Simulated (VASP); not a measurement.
# BaCoO3 (P-6m2) in VASP: electric field gradients with LDA

Aim: the electric field gradients of BaCoO3 with LDA.

All numbers are computed with VASP 6.6.1; they aren't measurements. Logs are shortened: lines on timing, memory, paths and dates and some standing lists are left out, and cuts for length are marked.

## 1. The cell of the first run

It takes space group P-6m2 (No. 187, hexagonal). Conventional cell: a = 5.645 Å, b = 5.645 Å, c = 4.752 Å, α = 90.00°, β = 90.00°, γ = 120.00°. Ba (site symmetry -6m2) has 12 O at 2.83 to 2.99 Å and 6 Co at 3.48 Å within 3.7 Å. Within 3.7 Å of Ba (site symmetry -6m2) lie 12 O at 2.83 to 2.99 Å and 6 Co at 3.46 Å. Within 2.5 Å of Co (site symmetry 3m) lie 6 O at 1.86 to 1.89 Å and 2 Co at 2.32 to 2.43 Å. Within 2.6 Å of O (site symmetry mm2) lie 2 Co at 1.89 Å and 2 O at 2.51 Å. O (site symmetry mm2) has 2 Co at 1.86 Å and 2 O at 2.51 Å within 2.6 Å.

## 2. Electric field gradients, LDA, collinear spin, ferromagnetic start

The input, INCAR:

```
SYSTEM = BaCoO3
ALGO     = Normal         ! electronic algorithm
EDIFF    = 1E-8           ! SCF threshold, eV
ENCUT    = 520            ! plane-wave cutoff, eV
GGA      = CA             ! functional
ISIF     = 2              ! what is computed and relaxed
ISMEAR   = -1             ! smearing method
ISPIN    = 2              ! spin polarisation
LASPH    = .True.         ! aspherical terms in the spheres
LCHARG   = .False.        ! write CHGCAR
LEFG     = .True.       
LMAXMIX  = 4              ! l up to which the mixer works
LORBIT   = 11             ! projections on sites
LREAL    = .False.        ! projectors in reciprocal space
LWAVE    = .False.        ! write WAVECAR
MAGMOM   = 0 0 1 1 0 0 0 0 0 0 ! initial moments
NBANDS   = 52             ! bands
NELM     = 150            ! most SCF steps
PREC     = Accurate       ! precision mode
SIGMA    = 0.01           ! smearing width, eV
```

The input, KPOINTS:

```
k-points
0
Gamma
  4 4 4
  0 0 0
```

The input, POSCAR:

```
BaCoO3
1.0
    5.6450000000      0.0000000000      0.0000000000
   -2.8225000000      4.8887134044      0.0000000000
    0.0000000000      0.0000000000      4.7520000000
Ba Co O
2 2 6
Direct
    0.6666666667      0.3333333333      0.0000000000
    0.3333333333      0.6666666667      0.5000000000
    0.0000000000      0.0000000000      0.7440600000
    0.0000000000      0.0000000000      0.2559400000
    0.1482000000      0.8518000000      0.0000000000
    0.1482000000      0.2964000000      0.0000000000
    0.7036000000      0.8518000000      0.0000000000
    0.8518000000      0.1482000000      0.5000000000
    0.8518000000      0.7036000000      0.5000000000
    0.2964000000      0.1482000000      0.5000000000
```

Potentials or basis: VASP PAW LDA potentials, release 64 (Ba_sv, Co, O).

Run with:

```
$ cat potpaw_LDA.64/Ba_sv/POTCAR potpaw_LDA.64/Co/POTCAR potpaw_LDA.64/O/POTCAR > POTCAR
$ mpirun -np 1 vasp_std > vasp.out
```

OUTCAR:

```text
SYSTEM = BaCoO3
   EDIFF = 1E-8
   ENCUT = 520
   GGA = CA
   ISIF = 2
   ISMEAR = -1
   ISPIN = 2
   LASPH = .True.
   LORBIT = 11
   LREAL = .False.
   NELM = 150
   PREC = Accurate

 ion  position               nearest neighbor table
   1  0.667  0.333  0.000-   6 2.83   7 2.83   5 2.83   5 2.83   6 2.83   7 2.83   8 2.99   8 2.99
                            10 2.99  10 2.99   9 2.99   9 2.99   3 3.48   4 3.48   3 3.48   4 3.48
   2  0.333  0.667  0.500-   9 2.83  10 2.83   8 2.83   8 2.83   9 2.83  10 2.83   5 2.99   5 2.99
                             7 2.99   7 2.99   6 2.99   6 2.99   3 3.46   4 3.46   3 3.46   4 3.46
   3  0.000  0.000  0.744-  10 1.86   8 1.86   9 1.86   7 1.89   5 1.89   6 1.89   4 2.32   4 2.43
                             2 3.46   2 3.46   2 3.46   1 3.48   1 3.48   1 3.48
   4  0.000  0.000  0.256-  10 1.86   8 1.86   9 1.86   7 1.89   5 1.89   6 1.89   3 2.32   3 2.43
                             2 3.46   2 3.46   2 3.46   1 3.48   1 3.48   1 3.48
   5  0.148  0.852  0.000-   3 1.89   4 1.89   1 2.83   1 2.83   2 2.99   2 2.99
   6  0.148  0.296  0.000-   3 1.89   4 1.89   1 2.83   1 2.83   2 2.99   2 2.99
   7  0.704  0.852  0.000-   3 1.89   4 1.89   1 2.83   1 2.83   2 2.99   2 2.99
   8  0.852  0.148  0.500-   3 1.86   4 1.86   2 2.83   2 2.83   1 2.99   1 2.99
   9  0.852  0.704  0.500-   3 1.86   4 1.86   2 2.83   2 2.83   1 2.99   1 2.99
  10  0.296  0.148  0.500-   3 1.86   4 1.86   2 2.83   2 2.83   1 2.99   1 2.99

  LATTYP: Found a hexagonal cell.
 ALAT       =     5.6450000000
 C/A-ratio  =     0.8418069088

  Lattice vectors:

 A1 = (   5.6450000000,   0.0000000000,   0.0000000000)
 A2 = (  -2.8225000000,   4.8887134044,   0.0000000000)
 A3 = (   0.0000000000,   0.0000000000,   4.7520000000)

Analysis of symmetry for initial positions (statically):
=====================================================================
 Subroutine PRICEL returns:
 Original cell was already a primitive cell.

 Routine SETGRP: Setting up the symmetry group for a
 hexagonal supercell.

 Subroutine GETGRP returns: Found 12 space group operations
 (whereof 12 operations were pure point group operations)
 out of a pool of 24 trial point group operations.

The static configuration has the point symmetry D_3h.

Analysis of symmetry for dynamics (positions and initial velocities):
=====================================================================
 Subroutine PRICEL returns:
 Original cell was already a primitive cell.

 Routine SETGRP: Setting up the symmetry group for a
 hexagonal supercell.

 Subroutine GETGRP returns: Found 12 space group operations
 (whereof 12 operations were pure point group operations)
 out of a pool of 24 trial point group operations.

The dynamic configuration has the point symmetry D_3h.

Analysis of structural, dynamic, and magnetic symmetry:
=====================================================================
 Subroutine PRICEL returns:
 Original cell was already a primitive cell.

 Routine SETGRP: Setting up the symmetry group for a
 hexagonal supercell.

 Subroutine GETGRP returns: Found 12 space group operations
 (whereof 12 operations were pure point group operations)
 out of a pool of 24 trial point group operations.

The overall configuration has the point symmetry D_3h.

 Subroutine INISYM returns: Found 12 space group operations
 (whereof 12 operations are pure point group operations),
 and found     1 'primitive' translations

----------------------------------------------------------------------------------------

                                     Primitive cell

  volume of cell :     131.1399

  direct lattice vectors                    reciprocal lattice vectors
     5.645000000  0.000000000  0.000000000     0.177147919  0.102276398  0.000000000
    -2.822500000  4.888713404  0.000000000     0.000000000  0.204552797  0.000000000
     0.000000000  0.000000000  4.752000000     0.000000000  0.000000000  0.210437710

  length of vectors
     5.645000000  5.645000000  4.752000000     0.204552797  0.204552797  0.210437710

  position of ions in fractional coordinates (direct lattice)
     0.666666667  0.333333333  0.000000000
     0.333333333  0.666666667  0.500000000
[... 760 lines left out ...]
 Fermi energy:         3.5902147651

 spin component 2

 k-point     1 :       0.0000    0.0000    0.0000
  band No.  band energies     occupation
      1     -22.3377      1.00000
      2     -22.1242      1.00000
      3     -14.9634      1.00000
      4     -13.6581      1.00000
      5     -13.5753      1.00000
      6     -13.5753      1.00000
[... 613 lines left out ...]
     48      11.1195      0.00000
     49      11.2520      0.00000
 [bands above 49 left out]

------------------------ aborting loop because EDIFF is reached ----------------------------------------

  FORCE on cell =-STRESS in cart. coord.  units (eV):
  Direction    XX          YY          ZZ          XY          YZ          ZX
  --------------------------------------------------------------------------------------
  -------------------------------------------------------------------------------------
  Total       -4.8377358     -4.8377358     -6.7946132      0.0000000     -0.0000000      0.0000000
  in kB      -59.1041229    -59.1041229    -83.0119025      0.0000000     -0.0000000      0.0000000
  external PRESSURE =     -67.0733828 kB  Pullay stress =       0.0000000 kB

 VOLUME and BASIS-vectors are now :
 -----------------------------------------------------------------------------
  energy-cutoff  :      520.00
  volume of cell :      131.14
      direct lattice vectors                 reciprocal lattice vectors
     5.645000000  0.000000000  0.000000000     0.177147919  0.102276398  0.000000000
    -2.822500000  4.888713404  0.000000000     0.000000000  0.204552797  0.000000000
     0.000000000  0.000000000  4.752000000     0.000000000  0.000000000  0.210437710

 POSITION                                       TOTAL-FORCE (eV/Angst)
 -----------------------------------------------------------------------------------
      2.82250      1.62957      0.00000        -0.000000      0.000000     -0.000000
     -0.00000      3.25914      2.37600        -0.000000      0.000000     -0.000000
      0.00000      0.00000      3.53577        -0.000000      0.000000      1.184945
      0.00000      0.00000      1.21623        -0.000000      0.000000     -1.184945
     -1.56762      4.16421      0.00000        -0.507049      0.292745     -0.000000
      0.00000      1.44901      0.00000        -0.000000     -0.585490      0.000000
      1.56762      4.16421      0.00000         0.507049      0.292745     -0.000000
      4.39012      0.72451      2.37600         0.137417     -0.079338      0.000000
      2.82250      3.43970      2.37600        -0.000000      0.158676      0.000000
      1.25488      0.72451      2.37600        -0.137417     -0.079338      0.000000
 -----------------------------------------------------------------------------------
    total drift:                                0.000000     -0.000000     -0.000000

  FREE ENERGIE OF THE ION-ELECTRON SYSTEM (eV)
  ---------------------------------------------------
  free  energy   TOTEN  =       -74.1413798285 eV

  energy  without entropy=      -74.1392228022  energy(sigma->0) =      -74.14030132

 Electric field gradients (V/A^2)
---------------------------------------------------------------------
 ion       V_xx      V_yy      V_zz      V_xy      V_xz      V_yz
---------------------------------------------------------------------
   1     -63.373   -63.372   126.745     0.001     0.000     0.000
   2     -55.118   -55.117   110.235     0.001     0.000     0.000
   3      -2.363    -2.358     4.721     0.004     0.000    -0.000
   4      -2.363    -2.358     4.721     0.004    -0.000     0.000
   5      12.452   -58.123    45.671   -61.120     0.000     0.000
   6     -93.409    47.737    45.672    -0.001     0.000     0.000
   7      12.452   -58.123    45.672    61.117    -0.000    -0.000
   8      12.553   -56.760    44.207   -60.026    -0.000     0.000
   9     -91.415    47.206    44.208    -0.001     0.000    -0.000
  10      12.552   -56.760    44.208    60.024    -0.000    -0.000
---------------------------------------------------------------------

 Electric field gradients after diagonalization (V/A^2)
 (convention: |V_zz| > |V_xx| > |V_yy|)
----------------------------------------------------------------------
 ion       V_xx      V_yy      V_zz     asymmetry (V_yy - V_xx)/ V_zz
----------------------------------------------------------------------
   1     -63.373   -63.372   126.745       0.000
   2     -55.118   -55.117   110.235       0.000
   3      -2.365    -2.356     4.721       0.002
   4      -2.365    -2.356     4.721       0.002
   5      47.740    45.671   -93.410       0.022
   6      47.737    45.672   -93.409       0.022
   7      47.737    45.672   -93.409       0.022
   8      47.209    44.207   -91.416       0.033
   9      47.206    44.208   -91.415       0.033
  10      47.206    44.208   -91.415       0.033
----------------------------------------------------------------------

           NMR quadrupolar parameters

 Cq : quadrupolar parameter    Cq=e*Q*V_zz/h
 eta: asymmetry parameters     (V_yy - V_xx)/ V_zz
 Q  : nuclear electric quadrupole moment in mb (millibarn)
----------------------------------------------------------------------
 ion       Cq(MHz)       eta       Q (mb)
----------------------------------------------------------------------
   1       0.306       0.000       1.000
   2       0.267       0.000       1.000
   3       0.011       0.002       1.000
   4       0.011       0.002       1.000
   5      -0.226       0.022       1.000
   6      -0.226       0.022       1.000
   7      -0.226       0.022       1.000
   8      -0.221       0.033       1.000
   9      -0.221       0.033       1.000
  10      -0.221       0.033       1.000
----------------------------------------------------------------------

 total charge

# of ion       s       p       d       tot
------------------------------------------
    1        1.997   5.615   0.258   7.870
    2        1.997   5.615   0.258   7.869
    3        0.484   0.818   7.275   8.576
    4        0.484   0.818   7.275   8.576
    5        1.560   3.369   0.000   4.929
    6        1.560   3.369   0.000   4.929
    7        1.560   3.369   0.000   4.929
    8        1.562   3.382   0.000   4.944
    9        1.562   3.382   0.000   4.944
   10        1.562   3.382   0.000   4.944
--------------------------------------------------
tot         14.328  33.116  15.066  62.511

 magnetization (x)

# of ion       s       p       d       tot
------------------------------------------
    1        0.000   0.005   0.003   0.009
    2        0.000   0.005   0.003   0.009
    3        0.002   0.003   0.768   0.773
    4        0.002   0.003   0.768   0.773
    5        0.001   0.044   0.000   0.045
    6        0.001   0.044   0.000   0.045
    7        0.001   0.044   0.000   0.045
    8        0.001   0.066   0.000   0.067
    9        0.001   0.066   0.000   0.067
   10        0.001   0.066   0.000   0.067
--------------------------------------------------
tot          0.011   0.347   1.542   1.899
```

Wall time 2.8 min (1 thread of Intel Xeon Platinum 8488C (Sapphire Rapids), shared host); peak memory 0.28 GiB.

Results:

```yaml
Free_energy: -74.1414 eV
Pressure: -6.7 GPa
Largest_force: 1.185 eV/Å
Band_gap_on_the_k_mesh: zero (filled and empty bands overlap)
Net_moment: 2.00 μB per cell
Site_moments: Ba +0.01; Co +0.77; O +0.04, +0.07 (each value once) μB
Largest_electric_field_gradient_by_atom: Ba +126.7, +110.2; Co +4.7; O -93.4, -91.4 (each value once) V/Å²
Valence_electrons_inside_the_program's_atomic_spheres: Ba 7.87; Co 8.58; O 4.93, 4.94 (each value once)
```

Forces on the atoms (eV/Å):
```
Ba   0.000  0.000  0.000
Ba   0.000  0.000  0.000
Co   0.000  0.000  1.185
Co   0.000  0.000 -1.185
O   -0.507  0.293  0.000
O    0.000 -0.585  0.000
O    0.507  0.293  0.000
O    0.137 -0.079  0.000
O    0.000  0.159  0.000
O   -0.137 -0.079  0.000
```

Levels at points of the mesh, in eV from the Fermi level:
Spin up:
```csv
k point,band 36,band 37,band 38,band 39,band 40,band 41
"(0.00, 0.00, 0.00)",-0.64,-0.16,-0.16,1.14,1.14,2.08
"(0.50, 0.00, 0.00)",-0.69,-0.60,-0.20,1.30,1.40,1.49
"(0.00, 0.00, 0.50)",-0.64,-0.64,-0.64,1.38,1.38,1.53
"(0.50, 0.00, 0.50)",-0.71,-0.69,-0.67,1.16,1.29,1.40
```
Spin down:
```csv
k point,band 31,band 32,band 33,band 34,band 35,band 36,band 37,band 38,band 39,band 40
"(0.00, 0.00, 0.00)",-1.25,-1.25,-1.17,-1.17,-0.72,0.32,0.35,0.35,1.54,1.54
"(0.50, 0.00, 0.00)",-1.43,-1.28,-1.23,-1.21,-1.08,0.00,0.28,0.37,1.70,1.80
"(0.00, 0.00, 0.50)",-1.32,-1.13,-0.58,-0.18,-0.15,-0.15,-0.13,-0.13,1.76,1.76
"(0.50, 0.00, 0.50)",-1.57,-1.39,-0.55,-0.48,-0.31,-0.18,-0.14,0.00,1.56,1.69
```

Electric field gradients, principal values (V/Å²):
| atom | least | middle | greatest (by size) |
| --- | --- | --- | --- |
| 1 Ba | -63.372 | -63.373 | 126.745 |
| 2 Ba | -55.117 | -55.118 | 110.235 |
| 3 Co | -2.356 | -2.365 | 4.721 |
| 4 Co | -2.356 | -2.365 | 4.721 |
| 5 O | 45.671 | 47.740 | -93.410 |
| 6 O | 45.672 | 47.737 | -93.409 |
| 7 O | 45.672 | 47.737 | -93.409 |
| 8 O | 44.207 | 47.209 | -91.416 |
| 9 O | 44.208 | 47.206 | -91.415 |
| 10 O | 44.208 | 47.206 | -91.415 |

Caveat: the cell stands under tension; without QUAD_EFG the Cq values of the log hold for a quadrupole moment of 1 mb, not for the nuclei; spin-orbit coupling is left out, which moves the levels of the heavy elements; semilocal functionals often make such compounds metallic where correlation or magnetic order opens a gap, which also shifts bond lengths; forces of over 1 eV/Å act on the atoms, so gaps and moduli don't describe the material at rest. With open d or f shells a metallic result of LDA can be an artefact of self-interaction; +U or a hybrid may open a gap.
